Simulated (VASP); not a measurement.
# Si30Sn (a cell with a defect) in VASP: further runs, part 2 of 2

VASP 6.6.1.

## 4. Single point, PBE

File INCAR:

```
PREC = Accurate
ENCUT = 400
EDIFF = 1E-6
ISMEAR = -1
SIGMA = 0.01
LREAL = Auto
LASPH = True
NELM = 120
ALGO = Normal
ISIF = 2
LWAVE = False
LCHARG = False
GGA = PE
NBANDS = 88
GGA_COMPAT = False
```

File KPOINTS:

```
Automatic mesh
0
Gamma
  1 1 1
  0.25 0.25 0.25
```

File POSCAR:

```
Si30Sn
1.0
   -5.4697269700      5.4697269700      5.4697269700
    5.4697269700     -5.4697269700      5.4697269700
    5.4697269700      5.4697269700     -5.4697269700
Si Sn
30 1
Direct
   -0.0078006636     -0.0075511996      0.2429544486
   -0.0016452375      0.2502211733     -0.0001706667
   -0.0022535860      0.5006819381      0.7469217426
    0.0058839317      0.7482548073      0.5001545808
    0.2500147644      0.0018640784      0.0032419351
    0.2492835579      0.2496920792      0.7566693041
    0.2486956858      0.7504603105      0.2490734012
    0.4995653375      0.0011000549      0.7508104193
    0.4766896985      0.2573581840      0.4999811718
    0.5026525117      0.5103291289      0.2575567314
    0.4984314601      0.7502080127     -0.0004872272
    0.7463549867      0.0077177527      0.4999055739
    0.7511101601      0.2540000639      0.2534769117
    0.7464819583      0.4984764349     -0.0029004190
    0.7460818469      0.7529721360      0.7427425578
   -0.0021498331      0.0000435122      0.4999598728
   -0.0024011253      0.2426814917      0.2449835261
   -0.0012138631      0.5002183866     -0.0010518807
   -0.0014588480      0.7512516662      0.7484993351
    0.2449605816     -0.0032202704      0.2490964371
    0.2515887918      0.2537818629      0.0098993058
    0.2523424858      0.4977262147      0.7542742120
    0.2615162526      0.7469644321      0.4998531033
    0.5003254303      0.0015760384      0.0013316935
    0.4958661584      0.2475693042      0.7509000033
    0.4999496346      0.7551685893      0.2511635421
    0.7486135089      0.0035397562      0.7484534461
    0.7371872531      0.2594702638      0.5001175589
    0.7498070786      0.5028934744      0.2521933924
    0.7415612374      0.7434869276     -0.0102356114
    0.3273949522      0.4825682369      0.4997738489
```

The run is started by

```sh
cat potpaw_PBE.64/Si/POTCAR potpaw_PBE.64/Sn_d/POTCAR > POTCAR
mpirun -np 1 vasp_std > vasp.out
```

It took 3.3 min on 1 thread of Intel Xeon 8259CL, shared host; peak memory 0.53 GiB.

Results (log left out):

```
Free energy   : -161.0575 eV
Pressure      : -0.6 GPa
Largest force : 0.047 eV/Å
```

Forces on the atoms (eV/Å):
```
Si  -0.002  0.004  0.001
Si   0.001  0.013  0.011
Si   0.003 -0.013 -0.010
Si   0.003 -0.006  0.004
Si   0.013  0.007  0.005
Si   0.003  0.009 -0.014
Si   0.003 -0.004  0.002
Si   0.012 -0.010  0.007
Si   0.008  0.002  0.000
Si  -0.020 -0.011  0.022
Si   0.007  0.009 -0.001
Si   0.000 -0.003  0.014
Si   0.004 -0.005 -0.009
Si  -0.010 -0.006  0.005
Si   0.021  0.008  0.007
Si  -0.003  0.004  0.006
Si  -0.005 -0.011 -0.007
Si  -0.005  0.009  0.005
Si  -0.028 -0.002  0.003
Si  -0.004  0.003 -0.009
Si   0.014  0.006  0.005
Si   0.023  0.026 -0.022
Si   0.006  0.001  0.020
Si  -0.016 -0.001  0.002
Si  -0.014  0.006 -0.008
Si  -0.003  0.005  0.000
Si  -0.003 -0.007 -0.005
Si   0.004 -0.003 -0.006
Si  -0.005  0.009  0.010
Si  -0.008 -0.017  0.002
Sn  -0.001 -0.021 -0.042
```

Stress tensor (GPa, compression positive):
```
-1.39  0.95  1.23
 0.95 -1.39 -1.21
 1.23 -1.21  0.94
```

Levels at points of the mesh, in eV from the Fermi level:
| k point | band 63 | band 64 | band 65 | band 66 | band 67 | band 68 | band 69 | band 70 | band 71 | band 72 |
| --- | --- | --- | --- | --- | --- | --- | --- | --- | --- | --- |
| (0.25, 0.25, 0.25) | -1.13 | -1.07 | -0.95 | -0.93 | -0.05 | 0.05 | 0.43 | 1.05 | 1.11 | 1.17 |

Caveat: the k points lie up to 0.81 Å⁻¹ apart; spin-orbit coupling is left out, which moves the levels of the heavy elements.

## 5. Single point, PBE

File INCAR:

```
SYSTEM = Si30Sn
PREC     = Accurate       ! precision mode
ENCUT    = 400            ! plane-wave cutoff, eV
EDIFF    = 1E-6           ! SCF threshold, eV
ISMEAR   = -1             ! smearing method
SIGMA    = 0.01           ! smearing width, eV
LREAL    = Auto         
LASPH    = .True.         ! aspherical terms in the spheres
NELM     = 120            ! most SCF steps
ALGO     = Normal         ! electronic algorithm
ISIF     = 2              ! what is computed and relaxed
LWAVE    = .False.        ! write WAVECAR
LCHARG   = .False.        ! write CHGCAR
GGA      = PE             ! functional
NBANDS   = 88             ! bands
GGA_COMPAT= .False.
```

KPOINTS is that of step 4.

File POSCAR:

```
Si30Sn
1.0
   -5.4697269700      5.4697269700      5.4697269700
    5.4697269700     -5.4697269700      5.4697269700
    5.4697269700      5.4697269700     -5.4697269700
Si Sn
30 1
Direct
   -0.0056860242     -0.0051931294      0.2453855572
   -0.0018591422      0.2502174254     -0.0008983995
   -0.0013400120      0.5007436413      0.7463442915
    0.0049544521      0.7483049926      0.5000504623
    0.2490212048      0.0015560192      0.0019637178
    0.2490220275      0.2494477343      0.7541263984
    0.2486020797      0.7513091645      0.2489660832
    0.4993678871      0.0018820866      0.7508553027
    0.4797321721      0.2563040180      0.5001132625
    0.4965532128      0.5070682715      0.2547032983
    0.4988196879      0.7508522861      0.0000298918
    0.7468422140      0.0064835960      0.4998124248
    0.7526749548      0.2547364809      0.2540517118
    0.7466427524      0.4993654190     -0.0015230193
    0.7441014007      0.7532397911      0.7463055327
   -0.0018595078     -0.0000040221      0.4999390308
    0.0012579238      0.2453886652      0.2466376306
   -0.0009766484      0.5006367804     -0.0009502302
   -0.0037692009      0.7501524340      0.7475266174
    0.2455447059     -0.0022028522      0.2490086813
    0.2495358557      0.2523860894      0.0054977150
    0.2542018107      0.4985643735      0.7524628784
    0.2609375217      0.7480297504      0.4997742145
    0.5005658445      0.0019350143      0.0012944887
    0.4966294506      0.2485462268      0.7510068642
    0.4991160464      0.7546573207      0.2507635221
    0.7479064353      0.0032777687      0.7485851712
    0.7387304745      0.2580956980      0.5000717614
    0.7480379775      0.5027081818      0.2532409767
    0.7437146355      0.7462586382     -0.0059984713
    0.3416620263      0.4887968841      0.4989242635
```

The run is started by

```sh
cat potpaw_PBE.64/Si/POTCAR potpaw_PBE.64/Sn_d/POTCAR > POTCAR
mpirun -np 1 vasp_std > vasp.out
```

Run time: 4.1 min. Hardware: 1 thread of Intel Xeon 8259CL, shared host; peak memory 0.53 GiB.

It converged, with:

```yaml
Free_energy: -161.0503 eV
Pressure: -0.7 GPa
Largest_force: 0.032 eV/Å
```

Forces in eV/Å, atoms in the order of the input:
```
Si   0.003  0.010  0.010
Si   0.003  0.008  0.012
Si  -0.002 -0.001 -0.005
Si   0.004 -0.008 -0.005
Si   0.010  0.000  0.001
Si   0.005 -0.004 -0.001
Si   0.009 -0.006 -0.002
Si   0.007 -0.010  0.005
Si  -0.008  0.007  0.004
Si  -0.024 -0.005  0.021
Si   0.007  0.003 -0.003
Si  -0.003  0.000 -0.002
Si  -0.001 -0.003 -0.005
Si  -0.002  0.006  0.000
Si   0.017  0.001 -0.003
Si  -0.003  0.001 -0.004
Si   0.004  0.003  0.006
Si  -0.002 -0.004  0.003
Si  -0.012 -0.008 -0.009
Si  -0.010  0.003 -0.005
Si   0.000 -0.003 -0.009
Si  -0.009  0.007  0.011
Si  -0.001  0.003  0.010
Si  -0.005 -0.003  0.001
Si  -0.007  0.008 -0.003
Si  -0.002  0.006 -0.006
Si  -0.006 -0.002 -0.008
Si  -0.005  0.009  0.001
Si   0.006 -0.011 -0.004
Si   0.004 -0.002 -0.009
Sn   0.022 -0.003 -0.002
```

Stress tensor (GPa, compression positive):
```
-1.21  1.07  1.44
 1.07 -1.18 -1.43
 1.44 -1.43  0.26
```

Levels at points of the mesh, in eV from the Fermi level:
```csv
k point,band 64,band 65,band 66,band 67,band 68,band 69,band 70,band 71
"(0.25, 0.25, 0.25)",-1.07,-0.94,-0.91,-0.02,0.02,0.44,1.08,1.12
```

Caveat: the k points lie up to 0.81 Å⁻¹ apart; spin-orbit coupling is left out, which moves the levels of the heavy elements.

## 6. Single point, LDA

File INCAR:

```
PREC = Accurate ; ENCUT = 400
EDIFF = 1E-6 ; ISMEAR = -1
SIGMA = 0.01 ; LREAL = Auto
LASPH = T ; NELM = 120
ALGO = Normal ; ISIF = 2
LWAVE = F ; LCHARG = F
NBANDS = 88 ; GGA_COMPAT = F
```

KPOINTS is that of step 5.

File POSCAR:

```
Si30Sn
1.0
   -5.4697269700      5.4697269700      5.4697269700
    5.4697269700     -5.4697269700      5.4697269700
    5.4697269700      5.4697269700     -5.4697269700
Si Sn
30 1
Direct
   -0.0102371400     -0.0104168200      0.2403624700
   -0.0010962900      0.2501711400      0.0003517800
   -0.0037646800      0.5007068400      0.7474169200
    0.0068491100      0.7486332400      0.5000214400
    0.2507302600      0.0020893100      0.0043283700
    0.2493834700      0.2492205200      0.7596586900
    0.2496156500      0.7499485200      0.2492383200
    0.5004096600      0.0007272900      0.7507654000
    0.4742756800      0.2582849000      0.4999976900
    0.5080370200      0.5132776000      0.2617219000
    0.4985810400      0.7498523800     -0.0003040000
    0.7466112600      0.0092840400      0.5000159800
    0.7488481600      0.2532836700      0.2526032300
    0.7463995000      0.4977668200     -0.0043383000
    0.7461837800      0.7514466800      0.7381788400
   -0.0019666300      0.0004519200      0.4999956700
   -0.0074309300      0.2387118600      0.2420265500
   -0.0010500600      0.5000033900     -0.0007432100
    0.0002432500      0.7521647500      0.7487992300
    0.2442071000     -0.0039712800      0.2491901400
    0.2544114200      0.2557220000      0.0147804700
    0.2505416100      0.4967221300      0.7580576700
    0.2621725700      0.7467257700      0.5000132100
    0.4997054400      0.0007613700      0.0007485500
    0.4950001200      0.2468390900      0.7508119900
    0.5015573500      0.7556855000      0.2519691700
    0.7496292200      0.0037192200      0.7480647400
    0.7353441000      0.2605815600      0.5000088000
    0.7515053100      0.5033717100      0.2512148800
    0.7396556200      0.7409767900     -0.0147521800
    0.3138363500      0.4767231600      0.5000080700
```

Potentials or basis: VASP PAW LDA potentials, release 64 (Si, Sn_d).

The run is started by

```sh
cat potpaw_LDA.64/Si/POTCAR potpaw_LDA.64/Sn_d/POTCAR > POTCAR
mpirun -np 1 vasp_std > vasp.out
```

It took 2.6 min on 1 thread of Intel Xeon 8259CL, shared host; peak memory 0.43 GiB.

Results (log left out):

```
Free energy   : -177.3032 eV
Pressure      : -3.7 GPa
Largest force : 0.142 eV/Å
```

Forces on the atoms (eV/Å):
```
Si   0.002 -0.002  0.013
Si   0.001  0.009 -0.001
Si   0.012 -0.005 -0.008
Si   0.006 -0.006 -0.029
Si   0.006  0.001  0.006
Si   0.002 -0.003  0.014
Si  -0.002  0.005  0.002
Si  -0.005  0.003  0.002
Si  -0.008  0.008 -0.077
Si  -0.049 -0.054  0.033
Si  -0.010 -0.002  0.000
Si  -0.002  0.002 -0.033
Si   0.005 -0.012 -0.007
Si   0.000 -0.006  0.006
Si   0.055  0.049  0.035
Si   0.001  0.000  0.015
Si  -0.013  0.041  0.038
Si  -0.001 -0.004 -0.002
Si   0.002  0.010  0.006
Si   0.002 -0.009  0.002
Si  -0.008 -0.009 -0.007
Si  -0.045  0.013  0.040
Si  -0.011  0.011  0.024
Si   0.004  0.001 -0.002
Si   0.009 -0.002  0.003
Si  -0.003 -0.005  0.004
Si   0.006  0.003  0.003
Si  -0.019  0.019  0.035
Si  -0.009 -0.002  0.006
Si   0.008  0.008 -0.007
Sn   0.064 -0.061 -0.112
```

Stress tensor (GPa, compression positive):
```
-4.68  0.94  0.98
 0.94 -4.68 -0.97
 0.98 -0.97 -1.85
```

Levels at points of the mesh, in eV from the Fermi level:
| k point | band 64 | band 65 | band 66 | band 67 | band 68 | band 69 | band 70 | band 71 |
| --- | --- | --- | --- | --- | --- | --- | --- | --- |
| (0.25, 0.25, 0.25) | -1.05 | -0.94 | -0.93 | -0.09 | 0.09 | 0.37 | 0.95 | 1.02 |

Caveat: the k points lie up to 0.81 Å⁻¹ apart; spin-orbit coupling is left out, which moves the levels of the heavy elements.

## 7. The runs side by side

```csv
level,potentials or basis,cell,pressure (GPa),largest force (eV/Å)
PBE,"VASP PAW PBE potentials, release 64 (Si, Sn_d)","as given, atomic positions A",-0.5,0.01
PBE,"VASP PAW PBE potentials, release 64 (Si, Sn_d)","as given, atomic positions B",-0.6,0.05
PBE,"VASP PAW PBE potentials, release 64 (Si, Sn_d)","as given, atomic positions C",-0.7,0.03
LDA,"VASP PAW LDA potentials, release 64 (Si, Sn_d)","as given, atomic positions A",-3.7,0.14
```

Alike in all rows: task single point; no spin polarisation; k mesh 1 × 1 × 1, shifted; cutoff (eV) 400; smearing fermi-dirac 0.01 eV.

Caveats: all runs use coarse meshes; spin-orbit coupling is left out, which moves the levels of the heavy elements.

Total energies depend on the potentials used, so only differences within one code and one set of settings carry meaning.
